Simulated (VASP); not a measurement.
# Y8H8C3 (a cell with a defect) in VASP: notebook

Y8H8C3 (a cell with a defect) is run at these levels: LDA; tasks: single point.

All numbers are computed with VASP 6.6.1; they aren't measurements. Logs are shortened: lines on timing, memory, paths and dates and some standing lists are left out, and cuts for length are marked.

## (1) The cell of the first run

The cell holds a defect, 19 atoms: a = 7.385 Å, b = 7.385 Å, c = 6.058 Å, α = 90.00°, β = 90.00°, γ = 120.00°.

## (2) Single point, LDA

The input, INCAR:

```
SYSTEM = Y8H8C3
ALGO = Normal ; EDIFF = 1E-6
ENCUT = 520 ; ISIF = 2
ISMEAR = 1 ; LASPH = .True.
LCHARG = .True. ; LELF = .True.
LREAL = Auto ; LVHAR = .True.
LWAVE = .False. ; NBANDS = 69
NELM = 100 ; PREC = Accurate
SIGMA = 0.15
```

The input, KPOINTS:

```
k-points
0
Gamma
  2 2 2
  0 0 0
```

The input, POSCAR:

```
Y8H8C3
1.0
    7.3850851100     -0.0000012400      0.0000000000
   -3.6925436400      6.3956706900      0.0000000000
    0.0000000000      0.0000000000      6.0579089400
H Y C
8 8 3
Direct
    0.1644622225      0.3313324445      0.6196306411
    0.3316811279      0.1641121725      0.3794655916
    0.1655004967      0.8212044459      0.6032817654
    0.3309733372      0.6778642336      0.3955122178
    0.6782183855      0.3306172165      0.6035793929
    0.8215619613      0.1651498443      0.3958114960
    0.6778714187      0.8295761458      0.6384879730
    0.8299288988      0.6775155006      0.3606080946
    0.1590725680      0.3500959173      0.2516417819
    0.3504582212      0.1587219674      0.7474557714
    0.1731432876      0.8360488640      0.2198047236
    0.3359825636      0.6511253657      0.7898801463
    0.6514758493      0.3356254429      0.2092165816
    0.8363992478      0.1727889209      0.7792858966
    0.6484020959      0.8386887105      0.2590879156
    0.8390332525      0.6480383749      0.7400079870
   -0.0068381687      0.5050522686     -0.0035924937
    0.5054088948     -0.0071913292      0.0026911926
    0.4313881572      0.4310368167     -0.0004518061
```

Potentials or basis: VASP PAW LDA potentials, release 64 (H, Y_sv, C).

Run with:

```sh
cat potpaw_LDA.64/H/POTCAR potpaw_LDA.64/Y_sv/POTCAR potpaw_LDA.64/C/POTCAR > POTCAR
mpirun -np 1 vasp_std > vasp.out
```

OUTCAR:

```text
SYSTEM = Y8H8C3
   EDIFF = 1E-6
   ENCUT = 520
   ISIF = 2
   ISMEAR = 1
   LASPH = .True.
   LREAL = Auto
   NELM = 100
   PREC = Accurate

 ion  position               nearest neighbor table
   1  0.164  0.331  0.620-   9 2.24  12 2.29  14 2.31  10 2.42
   2  0.332  0.164  0.379-  10 2.24  13 2.29  11 2.31   9 2.42
   3  0.166  0.821  0.603-  16 2.25  11 2.33  10 2.33  12 2.45
   4  0.331  0.678  0.396-  15 2.19   9 2.27  11 2.28  12 2.40
   5  0.678  0.331  0.604-  16 2.19  10 2.27  14 2.28  13 2.40
   6  0.822  0.165  0.396-  15 2.25  14 2.32   9 2.33  13 2.45
   7  0.678  0.830  0.638-  16 2.28  15 2.31  14 2.36  12 2.37
   8  0.830  0.678  0.361-  15 2.28  16 2.31  11 2.36  13 2.37
   9  0.159  0.350  0.252-   1 2.24   4 2.27   6 2.33  19 2.35   2 2.42  17 2.57  12 3.40  14 3.53
                            11 3.54  15 3.61  13 3.70  13 3.71  15 3.77  12 3.79  14 3.81  11 3.85
  10  0.350  0.159  0.747-   2 2.24   5 2.27   3 2.33  19 2.35   1 2.42  18 2.57  13 3.40  11 3.53
                            14 3.54  16 3.61  12 3.70  12 3.71  16 3.77  13 3.79  11 3.81  14 3.85
  11  0.173  0.836  0.220-   4 2.28   2 2.31   3 2.33   8 2.36  18 2.50  17 2.51  12 3.43  15 3.51
                            10 3.53   9 3.54  16 3.61  13 3.61  13 3.78  10 3.81  16 3.81   9 3.85
  12  0.336  0.651  0.790-   1 2.29   7 2.37   4 2.40  19 2.43   3 2.45  17 2.53  18 2.54   9 3.40
                            11 3.43  15 3.48  14 3.61  16 3.67  10 3.70  10 3.71  16 3.74  14 3.78
  13  0.651  0.336  0.209-   2 2.29   8 2.37   5 2.40  19 2.43   6 2.45  18 2.53  17 2.54  10 3.40
                            14 3.43  16 3.48  11 3.61  15 3.67   9 3.70   9 3.71  15 3.74  11 3.78
  14  0.836  0.173  0.779-   5 2.28   1 2.31   6 2.32   7 2.36  17 2.50  18 2.51  13 3.43  16 3.51
                             9 3.53  10 3.54  15 3.61  12 3.61  12 3.78   9 3.81  15 3.81  10 3.85
  15  0.648  0.839  0.259-   4 2.19   6 2.25   8 2.28   7 2.31  18 2.45  19 3.05  12 3.48  11 3.51
                            14 3.61   9 3.61  13 3.67  13 3.74   9 3.77  12 3.79  16 3.80  14 3.81
  16  0.839  0.648  0.740-   5 2.19   3 2.25   7 2.28   8 2.31  17 2.45  19 3.05  13 3.48  14 3.51
                            11 3.61  10 3.61  12 3.67  12 3.74  10 3.77  13 3.79  15 3.80  11 3.81
  17  0.993  0.505  0.996-  16 2.45  14 2.50  11 2.51  12 2.53  13 2.54   9 2.57
  18  0.505  0.993  0.003-  15 2.45  11 2.50  14 2.51  13 2.53  12 2.54  10 2.57
  19  0.431  0.431  1.000-   9 2.35  10 2.35  12 2.43  13 2.43  16 3.05  15 3.05

  LATTYP: Found a hexagonal cell.
 ALAT       =     7.3850851100
 C/A-ratio  =     0.8202896581

  Lattice vectors:

 A1 = (   7.3850851100,  -0.0000012400,   0.0000000000)
 A2 = (  -3.6925436400,   6.3956706900,   0.0000000000)
 A3 = (   0.0000000000,   0.0000000000,   6.0579089400)

Analysis of symmetry for initial positions (statically):
=====================================================================
 Subroutine PRICEL returns:
 Original cell was already a primitive cell.

 Routine SETGRP: Setting up the symmetry group for a
 hexagonal supercell.

 Subroutine GETGRP returns: Found  1 space group operations
 (whereof  1 operations were pure point group operations)
 out of a pool of 24 trial point group operations.

The static configuration has the point symmetry C_1 .

Analysis of symmetry for dynamics (positions and initial velocities):
=====================================================================
 Subroutine PRICEL returns:
 Original cell was already a primitive cell.

 Routine SETGRP: Setting up the symmetry group for a
 hexagonal supercell.

 Subroutine GETGRP returns: Found  1 space group operations
 (whereof  1 operations were pure point group operations)
 out of a pool of 24 trial point group operations.

The dynamic configuration has the point symmetry C_1 .

 Subroutine INISYM returns: Found  1 space group operations
 (whereof  1 operations are pure point group operations),
 and found     1 'primitive' translations

----------------------------------------------------------------------------------------

                                     Primitive cell

  volume of cell :     286.1306

  direct lattice vectors                    reciprocal lattice vectors
     7.385085110 -0.000001240  0.000000000     0.135408067  0.078177914  0.000000000
    -3.692543640  6.395670690  0.000000000     0.000000026  0.156355783  0.000000000
     0.000000000  0.000000000  6.057908940     0.000000000  0.000000000  0.165073462

  length of vectors
     7.385085110  7.385085112  6.057908940     0.156355783  0.156355783  0.165073462

  position of ions in fractional coordinates (direct lattice)
     0.164462222  0.331332444  0.619630641
     0.331681128  0.164112172  0.379465592
     0.165500497  0.821204446  0.603281765
     0.330973337  0.677864234  0.395512218
     0.678218386  0.330617217  0.603579393
     0.821561961  0.165149844  0.395811496
[... 11 lines left out ...]
     0.505408895  0.992808671  0.002691193
     0.431388157  0.431036817  0.999548194

  ion indices of the primitive-cell ions
   primitive index   ion index
                 1           1
                 2           2
                 3           3
                 4           4
                 5           5
                 6           6
[... 11 lines left out ...]
                18          18
                19          19

----------------------------------------------------------------------------------------

 KPOINTS: k-points

Automatic generation of k-mesh.
 Grid dimensions read from file:
 generate k-points for:    2    2    2

 Generating k-lattice:

  Cartesian coordinates                     Fractional coordinates (reciprocal lattice)
     0.067704033  0.039088957  0.000000000     0.500000000 -0.000000000  0.000000000
     0.000000013  0.078177891  0.000000000     0.000000000  0.500000000  0.000000000
     0.000000000  0.000000000  0.082536731     0.000000000  0.000000000  0.500000000

  Length of vectors
     0.078177891  0.078177891  0.082536731

  Shift w.r.t. Gamma in fractional coordinates (k-lattice)
     0.000000000  0.000000000  0.000000000

 Subroutine IBZKPT returns following result:
 ===========================================

 Found      8 irreducible k-points:

 Following reciprocal coordinates:
            Coordinates               Weight
  0.000000  0.000000  0.000000      1.000000
  0.500000  0.000000  0.000000      1.000000
 -0.000000  0.500000  0.000000      1.000000
  0.500000  0.500000  0.000000      1.000000
  0.000000  0.000000  0.500000      1.000000
  0.500000  0.000000  0.500000      1.000000
 -0.000000  0.500000  0.500000      1.000000
  0.500000  0.500000  0.500000      1.000000
   k-points           NKPTS =      8   k-points in BZ     NKDIM =      8   number of bands    NBANDS=     69
   number of dos      NEDOS =    301   number of ions     NIONS =     19
   total plane-waves  NPLWV = 150528
   dimension x,y,z NGX =    56 NGY =   56 NGZ =   48
   dimension x,y,z NGXF=   112 NGYF=  112 NGZF=   96
   ions per type =               8   8   3
   NGX,Y,Z   is equivalent  to a cutoff of  12.61, 12.61, 13.17 a.u.
   NGXF,Y,Z  is equivalent  to a cutoff of  25.21, 25.21, 26.35 a.u.
 SYSTEM =  Y8H8C3
   PREC   = accura    normal or accurate (medium, high low for compatibility)
   ISTART =      0    job   : 0-new  1-cont  2-samecut
   ICHARG =      2    charge: 1-file 2-atom 10-const
   ISPIN  =      1    spin polarized calculation?
   LNONCOLLINEAR =      F non collinear calculations
   LSORBIT =      F    spin-orbit coupling
   LASPH  =      T    aspherical Exc in radial PAW
   ENCUT  =  520.0 eV  38.22 Ry    6.18 a.u.  13.73 13.73 11.26*2*pi/ulx,y,z
   NELM   =    100;   NELMIN=  2; NELMDL= -5     # of ELM steps
   EDIFF  = 0.1E-05   stopping-criterion for ELM
   LREAL  =      T    real-space projection
   EDIFFG = 0.1E-04   stopping-criterion for IOM
   NSW    =      0    number of steps for IOM
   IBRION =     -1    ionic relax: 0-MD 1-quasi-New 2-CG
   NFREE  =      0    steps in history (QN), initial steepest desc. (CG)
   ISIF   =      2    stress and relaxation
   ISYM   =      2    0-nonsym 1-usesym 2-fastsym
   POTIM  = 0.5000    time-step for ionic-motion
   TEBEG  =    0.0;   TEEND  =   0.0 temperature during run
   PSTRESS=    0.0 pullay stress
   NELECT =     108.0000    total number of electrons
   NUPDOWN=      -1.0000    fix difference up-down
   EMIN   =  10.00;   EMAX   =-10.00  energy-range for DOS
   EFERMI =   0.00;   METHOD = LEGACY
   ISMEAR =     1;   SIGMA  =   0.15  broadening in eV -4-tet -1-fermi 0-gaus
   EFERMI_NEDOS =   21; number of points for ismear=-14 and -15
   IALGO  =     38    algorithm
   IMIX   =      4    mixing-type and parameters
     AMIX     =   0.40;   BMIX     =  1.00
     AMIX_MAG =   1.60;   BMIX_MAG =  1.00
  volume/ion in A,a.u.               =      15.06       101.63
  Fermi-wavevector in a.u.,A,eV,Ry     =   1.183118  2.235768 19.044996  1.399768
  Thomas-Fermi vector in A             =   2.319359
   LORBIT       =      0    0 simple, 1 ext, 2 COOP (PROOUT), +10 PAW based schemes
   GGA     = CA    functional components
   LHFCALC =     F    Hartree Fock is set to
   AEXX    =    0.0000 exact exchange contribution
   IVDW    =     0    specifies the selected vdW correction
   LEPSILON=     F    determine dielectric tensor
   LRPA    =     F    only Hartree local field effects (RPA)
 non-spin polarized calculation
 Methfessel and Paxton  Order N= 1 SIGMA  =   0.15
  energy-cutoff  :      520.00
  volume of cell :      286.13
 maximum number of plane-waves:      7738
 NGX is ok and might be reduce to    56
   NGX = 27   NGY = 27   NGZ = 23

 number of electron     108.0000003 magnetization

 Free energy of the ion-electron system (eV)
  ---------------------------------------------------
  ext. energy  EPLUGINS =         0.00000000
  ---------------------------------------------------
  free energy    TOTEN  =      -124.26838041 eV

  energy without entropy =     -124.23568456  energy(sigma->0) =     -124.25748179

 E-fermi :   2.8821     XC(G=0): -10.1750

 val. band max:        2.8494160905   @ k =   0.0000   0.0000   0.0000
 cond. band min:       2.8891389498   @ k =  -0.0000   0.5000   0.0000
 fundamental gap:      0.0397228593
 Fermi energy:         2.8820629975

 k-point     1 :       0.0000    0.0000    0.0000
  band No.  band energies     occupation
      1     -39.1448      2.00000
      2     -39.1333      2.00000
      3     -38.9485      2.00000
      4     -38.9473      2.00000
      5     -38.7660      2.00000
      6     -38.7578      2.00000
[... 58 lines left out ...]
     65       6.1578      0.00000
     66       6.4520      0.00000

 k-point     2 :       0.5000    0.0000    0.0000
  band No.  band energies     occupation
      1     -39.1434      2.00000
      2     -39.1338      2.00000
      3     -38.9483      2.00000
      4     -38.9474      2.00000
      5     -38.7669      2.00000
      6     -38.7576      2.00000
[... 58 lines left out ...]
     65       5.8912      0.00000
     66       5.9346      0.00000

 k-point     3 :      -0.0000    0.5000    0.0000
  band No.  band energies     occupation
      1     -39.1434      2.00000
      2     -39.1338      2.00000
      3     -38.9482      2.00000
      4     -38.9474      2.00000
      5     -38.7669      2.00000
      6     -38.7576      2.00000
[... 334 lines left out ...]
     65       5.5087     -0.00000
     66       5.7350     -0.00000

 k-point     8 :       0.5000    0.5000    0.5000
  band No.  band energies     occupation
      1     -39.1399      2.00000
      2     -39.1363      2.00000
      3     -38.9481      2.00000
      4     -38.9473      2.00000
      5     -38.7623      2.00000
      6     -38.7622      2.00000
[... 58 lines left out ...]
     65       5.6907     -0.00000
     66       5.8630     -0.00000
 [bands above 66 left out]

------------------------ aborting loop because EDIFF is reached ----------------------------------------

  FORCE on cell =-STRESS in cart. coord.  units (eV):
  Direction    XX          YY          ZZ          XY          YZ          ZX
  --------------------------------------------------------------------------------------
  -------------------------------------------------------------------------------------
  Total      -12.3062350    -11.4782027    -11.2000429      0.7125277      0.6149242     -1.0593221
  in kB      -68.9082925    -64.2717576    -62.7142123      3.9897716      3.4432443     -5.9316333
  external PRESSURE =     -65.2980875 kB  Pullay stress =       0.0000000 kB

 VOLUME and BASIS-vectors are now :
 -----------------------------------------------------------------------------
  energy-cutoff  :      520.00
  volume of cell :      286.13
      direct lattice vectors                 reciprocal lattice vectors
     7.385085110 -0.000001240  0.000000000     0.135408067  0.078177914  0.000000000
    -3.692543640  6.395670690  0.000000000     0.000000026  0.156355783  0.000000000
     0.000000000  0.000000000  6.057908940     0.000000000  0.000000000  0.165073462

 POSITION                                       TOTAL-FORCE (eV/Angst)
 -----------------------------------------------------------------------------------
     -0.00889      2.11909      3.75367         0.016876     -0.131293     -0.005831
      1.84350      1.04961      2.29877        -0.122119     -0.051068      0.005505
     -1.81010      5.25215      3.65463        -0.103240      0.028222      0.063416
     -0.05878      4.33540      2.39598        -0.008630     -0.145228     -0.027186
      3.78788      2.11452      3.65643        -0.121561     -0.080092      0.026943
      5.45748      1.05624      2.39779         0.075905     -0.075304     -0.063709
[... 11 lines left out ...]
      0.06650      6.34968      0.01630        -0.138495     -0.016333      0.004906
      1.59422      2.75677      6.05517         0.664036      1.149178      0.002957
 -----------------------------------------------------------------------------------
    total drift:                                0.000784     -0.000397      0.003206

  FREE ENERGIE OF THE ION-ELECTRON SYSTEM (eV)
  ---------------------------------------------------
  free  energy   TOTEN  =      -124.2683804064 eV

  energy  without entropy=     -124.2356845573  energy(sigma->0) =     -124.25748179
```

Run time: 8 min. Hardware: 1 thread of Oxide Virtual Turin-like, shared host; peak memory 0.33 GiB.

What came out:

```yaml
Free_energy: -124.2684 eV
Pressure: -6.5 GPa
Largest_force: 1.327 eV/Å
Band_gap_on_the_k_mesh: zero (bands 54 and 55 overlap by 0.37 eV)
```

Forces in eV/Å, atoms in the order of the input:
```
H    0.017 -0.131 -0.006
H   -0.122 -0.051  0.006
H   -0.103  0.028  0.063
H   -0.009 -0.145 -0.027
H   -0.122 -0.080  0.027
H    0.076 -0.075 -0.064
H   -0.066  0.007 -0.137
H    0.039 -0.053  0.136
Y    0.314 -0.180 -0.220
Y   -0.314  0.182  0.220
Y    0.071 -0.256  0.141
Y   -0.125  0.125 -0.159
Y    0.171 -0.046  0.159
Y   -0.257 -0.066 -0.141
Y    0.051 -0.207 -0.241
Y   -0.204 -0.059  0.240
C    0.057 -0.125 -0.005
C   -0.138 -0.016  0.005
C    0.664  1.149  0.003
```

Stress tensor (GPa, compression positive):
```
-6.89  0.40 -0.59
 0.40 -6.43  0.34
-0.59  0.34 -6.27
```

Levels at points of the mesh, in eV from the Fermi level:
| k point | band 50 | band 51 | band 52 | band 53 | band 54 | band 55 | band 56 | band 57 | band 58 | band 59 |
| --- | --- | --- | --- | --- | --- | --- | --- | --- | --- | --- |
| (0.00, 0.00, 0.00) | -1.04 | -1.03 | -0.73 | -0.52 | -0.43 | -0.13 | -0.03 | 1.55 | 1.64 | 1.90 |
| (0.50, 0.00, 0.00) | -1.20 | -1.12 | -0.81 | -0.37 | -0.05 | 0.01 | 0.67 | 0.92 | 1.13 | 1.59 |
| (0.00, 0.50, 0.00) | -1.20 | -1.12 | -0.81 | -0.37 | -0.05 | 0.01 | 0.67 | 0.92 | 1.13 | 1.59 |
| (0.50, 0.50, 0.00) | -1.16 | -0.99 | -0.79 | -0.35 | -0.10 | 0.01 | 0.32 | 1.10 | 1.15 | 1.91 |
| (0.00, 0.00, 0.50) | -1.06 | -0.98 | -0.92 | -0.06 | 0.24 | 0.30 | 0.46 | 0.63 | 1.06 | 1.41 |
| (0.50, 0.00, 0.50) | -1.31 | -1.17 | -0.91 | -0.35 | 0.03 | 0.36 | 0.60 | 0.65 | 1.09 | 1.46 |
| (0.00, 0.50, 0.50) | -1.31 | -1.17 | -0.91 | -0.35 | 0.03 | 0.36 | 0.60 | 0.65 | 1.09 | 1.46 |
| (0.50, 0.50, 0.50) | -1.20 | -1.00 | -0.92 | -0.41 | -0.18 | 0.29 | 0.64 | 0.73 | 0.84 | 1.72 |

Caveat: the k points lie up to 0.52 Å⁻¹ apart.

(Continued in part 2 of 2.)

The gap in the log of VASP goes by the Fermi energy; the results here count the filled bands.